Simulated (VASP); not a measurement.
# CuPd (Skaergaardite) (Pm-3m) in VASP: a series of runs

Runs on CuPd (Skaergaardite). Level: LDA. Tasks: single point.

All numbers are computed with VASP 6.6.1; they aren't measurements. Logs are shortened: lines on timing, memory, paths and dates and some standing lists are left out, and cuts for length are marked.

**1. The structure**

Symmetry: Pm-3m, No. 221, cubic system. Conventional cell: a = 2.988 Å, b = 2.988 Å, c = 2.988 Å, α = 90.00°, β = 90.00°, γ = 90.00°. Around Cu (site symmetry m-3m) lie 8 Pd at 2.59 Å. Pd (site symmetry m-3m) is surrounded by 8 Cu at 2.59 Å.

**2. Single point, LDA, non-collinear spin, zero start, spin-orbit coupling**

Contents of INCAR:

```
SYSTEM = CuPd
PREC = Accurate
ENCUT = 520
EDIFF = 1E-6
ISMEAR = -1
SIGMA = 0.05
LREAL = .False.
LASPH = .True.
NELM = 150
ALGO = Normal
ISIF = 2
LWAVE = .False.
LCHARG = .True.
MAGMOM = 0 0 0 0 0 0
LORBIT = 11
LSORBIT = .True.
GGA_COMPAT = .False.
LORBMOM = .True.
LMAXMIX = 4
GGA = CA
LVHAR = .True.
NBANDS = 33
```

Contents of KPOINTS:

```
regular mesh
0
Gamma
  7 7 7
  0 0 0
```

Contents of POSCAR:

```
CuPd
1.0
    2.9880000000      0.0000000000      0.0000000000
    0.0000000000      2.9880000000      0.0000000000
    0.0000000000      0.0000000000      2.9880000000
Cu Pd
1 1
Direct
    0.0000000000      0.0000000000      0.0000000000
    0.5000000000      0.5000000000      0.5000000000
```

Potentials or basis: VASP PAW LDA potentials, release 64 (Cu, Pd).

Command:

```console
$ cat potpaw_LDA.64/Cu/POTCAR potpaw_LDA.64/Pd/POTCAR > POTCAR
$ mpirun -np 1 vasp_ncl > vasp.out
```

OUTCAR:

```text
SYSTEM = CuPd
   PREC = Accurate
   ENCUT = 520
   EDIFF = 1E-6
   ISMEAR = -1
   LREAL = .False.
   LASPH = .True.
   NELM = 150
   ISIF = 2
   LORBIT = 11
   LSORBIT = .True.
   GGA = CA

 ion  position               nearest neighbor table
   1  0.000  0.000  0.000-   2 2.59   2 2.59   2 2.59   2 2.59   2 2.59   2 2.59   2 2.59   2 2.59

   2  0.500  0.500  0.500-   1 2.59   1 2.59   1 2.59   1 2.59   1 2.59   1 2.59   1 2.59   1 2.59

  LATTYP: Found a simple cubic cell.
 ALAT       =     2.9880000000

  Lattice vectors:

 A1 = (   2.9880000000,   0.0000000000,   0.0000000000)
 A2 = (   0.0000000000,   2.9880000000,   0.0000000000)
 A3 = (   0.0000000000,   0.0000000000,   2.9880000000)

Analysis of symmetry for initial positions (statically):
=====================================================================
 Subroutine PRICEL returns:
 Original cell was already a primitive cell.

 Routine SETGRP: Setting up the symmetry group for a
 simple cubic supercell.

 Subroutine GETGRP returns: Found 48 space group operations
 (whereof 48 operations were pure point group operations)
 out of a pool of 48 trial point group operations.

The static configuration has the point symmetry O_h .

Analysis of symmetry for dynamics (positions and initial velocities):
=====================================================================
 Subroutine PRICEL returns:
 Original cell was already a primitive cell.

 Routine SETGRP: Setting up the symmetry group for a
 simple cubic supercell.

 Subroutine GETGRP returns: Found 48 space group operations
 (whereof 48 operations were pure point group operations)
 out of a pool of 48 trial point group operations.

The dynamic configuration has the point symmetry O_h .

Analysis of structural, dynamic, and magnetic symmetry:
=====================================================================
 Subroutine PRICEL returns:
 Original cell was already a primitive cell.

 Routine SETGRP: Setting up the symmetry group for a
 simple cubic supercell.

 Subroutine GETGRP returns: Found 48 space group operations
 (whereof 48 operations were pure point group operations)
 out of a pool of 48 trial point group operations.

The overall configuration has the point symmetry O_h .

 Subroutine INISYM returns: Found 48 space group operations
 (whereof 48 operations are pure point group operations),
 and found     1 'primitive' translations

----------------------------------------------------------------------------------------

                                     Primitive cell

  volume of cell :      26.6773

  direct lattice vectors                    reciprocal lattice vectors
     2.988000000  0.000000000  0.000000000     0.334672021  0.000000000  0.000000000
     0.000000000  2.988000000  0.000000000     0.000000000  0.334672021  0.000000000
     0.000000000  0.000000000  2.988000000     0.000000000  0.000000000  0.334672021

  length of vectors
     2.988000000  2.988000000  2.988000000     0.334672021  0.334672021  0.334672021

  position of ions in fractional coordinates (direct lattice)
     0.000000000  0.000000000  0.000000000
     0.500000000  0.500000000  0.500000000

  ion indices of the primitive-cell ions
   primitive index   ion index
                 1           1
                 2           2

----------------------------------------------------------------------------------------

 KPOINTS: regular mesh

Automatic generation of k-mesh.
 Grid dimensions read from file:
 generate k-points for:    7    7    7

 Generating k-lattice:

  Cartesian coordinates                     Fractional coordinates (reciprocal lattice)
[... 90 lines left out ...]
   NGX = 11   NGY = 11   NGZ = 11

 number of electron      21.0000000 magnetization       0.0000000      0.0000000      0.0000000

 number of electron      21.0000025 magnetization       0.0000000      0.0000000     -0.0000000

 number of electron      21.0000025 magnetization      -0.0000000     -0.0000000      0.0000000

 Free energy of the ion-electron system (eV)
  ---------------------------------------------------
  ext. energy  EPLUGINS =         0.00000000
  ---------------------------------------------------
  free energy    TOTEN  =       -11.42040172 eV

  energy without entropy =      -11.40449352  energy(sigma->0) =      -11.41244762

 E-fermi :   8.0893     XC(G=0): -13.2945

 val. band max:        8.0653616919   @ k =   0.2857   0.2857   0.0000
 cond. band min:       8.1285957160   @ k =   0.4286   0.4286   0.0000
 fundamental gap:      0.0632340241
 Fermi energy:         8.0893401484

 k-point     1 :       0.0000    0.0000    0.0000
  band No.  band energies     occupation
      1       0.3440      1.00000
      2       0.3440      1.00000
      3       3.6004      1.00000
      4       3.6004      1.00000
      5       3.6004      1.00000
      6       3.6004      1.00000
[... 709 lines left out ...]
     32      18.5373      0.00000
     33      18.6417      0.00000

------------------------ aborting loop because EDIFF is reached ----------------------------------------

  FORCE on cell =-STRESS in cart. coord.  units (eV):
  Direction    XX          YY          ZZ          XY          YZ          ZX
  --------------------------------------------------------------------------------------
  -------------------------------------------------------------------------------------
  Total       -1.6260106     -1.6260106     -1.6260106      0.0000000      0.0000000      0.0000000
  in kB      -97.6544818    -97.6544818    -97.6544818      0.0000000      0.0000000      0.0000000
  external PRESSURE =     -97.6544818 kB  Pullay stress =       0.0000000 kB

 VOLUME and BASIS-vectors are now :
 -----------------------------------------------------------------------------
  energy-cutoff  :      520.00
  volume of cell :       26.68
      direct lattice vectors                 reciprocal lattice vectors
     2.988000000  0.000000000  0.000000000     0.334672021  0.000000000  0.000000000
     0.000000000  2.988000000  0.000000000     0.000000000  0.334672021  0.000000000
     0.000000000  0.000000000  2.988000000     0.000000000  0.000000000  0.334672021

 POSITION                                       TOTAL-FORCE (eV/Angst)
 -----------------------------------------------------------------------------------
      0.00000      0.00000      0.00000         0.000000      0.000000      0.000000
      1.49400      1.49400      1.49400         0.000000      0.000000      0.000000
 -----------------------------------------------------------------------------------
    total drift:                                0.000000     -0.000000     -0.000000

  FREE ENERGIE OF THE ION-ELECTRON SYSTEM (eV)
  ---------------------------------------------------
  free  energy   TOTEN  =       -11.4204017170 eV

  energy  without entropy=      -11.4044935194  energy(sigma->0) =      -11.41244762

 orbital moment (x)

 # of ion     p       d       tot
 ----------------------------------------
  1         0.000  -0.000  -0.000
  2         0.000   0.000   0.000
 ----------------------------------------
            0.000   0.000   0.000

 orbital moment (y)

 # of ion     p       d       tot
 ----------------------------------------
  1         0.000  -0.000  -0.000
  2         0.000  -0.000  -0.000
 ----------------------------------------
            0.000  -0.000  -0.000

 orbital moment (z)

 # of ion     p       d       tot
 ----------------------------------------
  1         0.000  -0.000  -0.000
  2        -0.000   0.000   0.000
 ----------------------------------------
           -0.000   0.000   0.000

 Spin-Orbit-Coupling matrix elements

 Ion:    1  E_soc:     -0.0143223
 l=   1
     0.0000000    -0.0004576    -0.0004576
    -0.0004576     0.0000000    -0.0004576
    -0.0004576    -0.0004576     0.0000000
 l=   2
     0.0000000    -0.0002940     0.0000000    -0.0002940    -0.0016354
    -0.0002940     0.0000000    -0.0012265    -0.0002940    -0.0004088
     0.0000000    -0.0012265     0.0000000    -0.0012265     0.0000000
    -0.0002940    -0.0002940    -0.0012265     0.0000000    -0.0004088
    -0.0016354    -0.0004088     0.0000000    -0.0004088     0.0000000
 l=   3
     0.0000000     0.0000000     0.0000000     0.0000000     0.0000000     0.0000000     0.0000000
     0.0000000     0.0000000     0.0000000     0.0000000     0.0000000     0.0000000     0.0000000
     0.0000000     0.0000000     0.0000000     0.0000000     0.0000000     0.0000000     0.0000000
     0.0000000     0.0000000     0.0000000     0.0000000     0.0000000     0.0000000     0.0000000
     0.0000000     0.0000000     0.0000000     0.0000000     0.0000000     0.0000000     0.0000000
     0.0000000     0.0000000     0.0000000     0.0000000     0.0000000     0.0000000     0.0000000
     0.0000000     0.0000000     0.0000000     0.0000000     0.0000000     0.0000000     0.0000000

 Ion:    2  E_soc:     -0.0794996
 l=   1
     0.0000000    -0.0024571    -0.0024571
    -0.0024571     0.0000000    -0.0024571
    -0.0024571    -0.0024571     0.0000000
 l=   2
     0.0000000    -0.0022432     0.0000000    -0.0022432    -0.0085496
    -0.0022432     0.0000000    -0.0064122    -0.0022432    -0.0021374
     0.0000000    -0.0064122     0.0000000    -0.0064122     0.0000000
    -0.0022432    -0.0022432    -0.0064122     0.0000000    -0.0021374
    -0.0085496    -0.0021374     0.0000000    -0.0021374     0.0000000
 l=   3
     0.0000000     0.0000000     0.0000000     0.0000000     0.0000000     0.0000000     0.0000000
     0.0000000     0.0000000     0.0000000     0.0000000     0.0000000     0.0000000     0.0000000
     0.0000000     0.0000000     0.0000000     0.0000000     0.0000000     0.0000000     0.0000000
     0.0000000     0.0000000     0.0000000     0.0000000     0.0000000     0.0000000     0.0000000
     0.0000000     0.0000000     0.0000000     0.0000000     0.0000000     0.0000000     0.0000000
     0.0000000     0.0000000     0.0000000     0.0000000     0.0000000     0.0000000     0.0000000
     0.0000000     0.0000000     0.0000000     0.0000000     0.0000000     0.0000000     0.0000000

 total charge

# of ion       s       p       d       tot
------------------------------------------
    1        0.449   0.350   9.189   9.988
    2        0.470   0.472   8.549   9.490
--------------------------------------------------
tot          0.919   0.821  17.737  19.478

 magnetization (x)

# of ion       s       p       d       tot
------------------------------------------
    1       -0.000  -0.000  -0.000  -0.000
    2        0.000   0.000   0.000   0.000
--------------------------------------------------
tot          0.000  -0.000  -0.000  -0.000

 magnetization (y)

# of ion       s       p       d       tot
------------------------------------------
    1       -0.000   0.000  -0.000  -0.000
    2       -0.000   0.000   0.000  -0.000
--------------------------------------------------
tot         -0.000   0.000  -0.000  -0.000

 magnetization (z)

# of ion       s       p       d       tot
------------------------------------------
    1       -0.000   0.000  -0.000  -0.000
    2       -0.000   0.000   0.000  -0.000
--------------------------------------------------
tot         -0.000   0.000  -0.000  -0.000
```

It took 18 s on 1 thread of Intel Xeon 6975P-C (Granite Rapids), shared host; peak memory 0.18 GiB.

What came out:

| Quantity | Value |
| --- | --- |
| Free energy | -11.4204 eV |
| Pressure | -9.8 GPa |
| Net moment | 0.00 μB per cell |
| Valence electrons inside the program's atomic spheres | Cu 9.99; Pd 9.49 |

Moments on the atoms (μB; x, y, z):
```
Cu  0.00 0.00 0.00
Pd  0.00 0.00 0.00
```

**3. Single point, LDA, non-collinear spin, zero start, spin-orbit coupling**

This run uses another cell than the first one, of 13.74 Å³/atom, 1.030 times its volume.

Contents of INCAR:

```
SYSTEM = CuPd
PREC = Accurate
ENCUT = 520
EDIFF = 1E-6
ISMEAR = -1
SIGMA = 0.05
LREAL = .FALSE.
LASPH = .TRUE.
NELM = 150
ALGO = Normal
ISIF = 2
LWAVE = .FALSE.
LCHARG = .FALSE.
LNONCOLLINEAR = .TRUE.
MAGMOM = 0 0 0 0 0 0
LORBIT = 11
LSORBIT = .TRUE.
GGA_COMPAT = .FALSE.
LORBMOM = .TRUE.
LMAXMIX = 4
GGA = CA
NBANDS = 33
```

Contents of KPOINTS:

```
regular mesh
0
G
  7 7 7
  0 0 0
```

Contents of POSCAR:

```
CuPd
1.0
    3.0175860800      0.0000000000      0.0000000000
    0.0000000000      3.0175860800      0.0000000000
    0.0000000000      0.0000000000      3.0175860800
Cu Pd
1 1
Direct
    0.0000000000      0.0000000000      0.0000000000
    0.5000000000      0.5000000000      0.5000000000
```

Potentials or basis: VASP PAW LDA potentials, release 64 (Cu, Pd).

Command:

```console
$ cat potpaw_LDA.64/Cu/POTCAR potpaw_LDA.64/Pd/POTCAR > POTCAR
$ mpirun -np 1 vasp_ncl > vasp.out
```

It took 18 s on 1 thread of Intel Xeon 6975P-C (Granite Rapids), shared host; peak memory 0.18 GiB.

The run converged. Its results:

* Free energy: -11.3614 eV
* Pressure: -13.8 GPa
* Net moment: 0.00 μB per cell
* Valence electrons inside the program's atomic spheres: Cu 9.95; Pd 9.43

Moments on the atoms (μB; x, y, z):
```
Cu  0.00 0.00 0.00
Pd  0.00 0.00 0.00
```
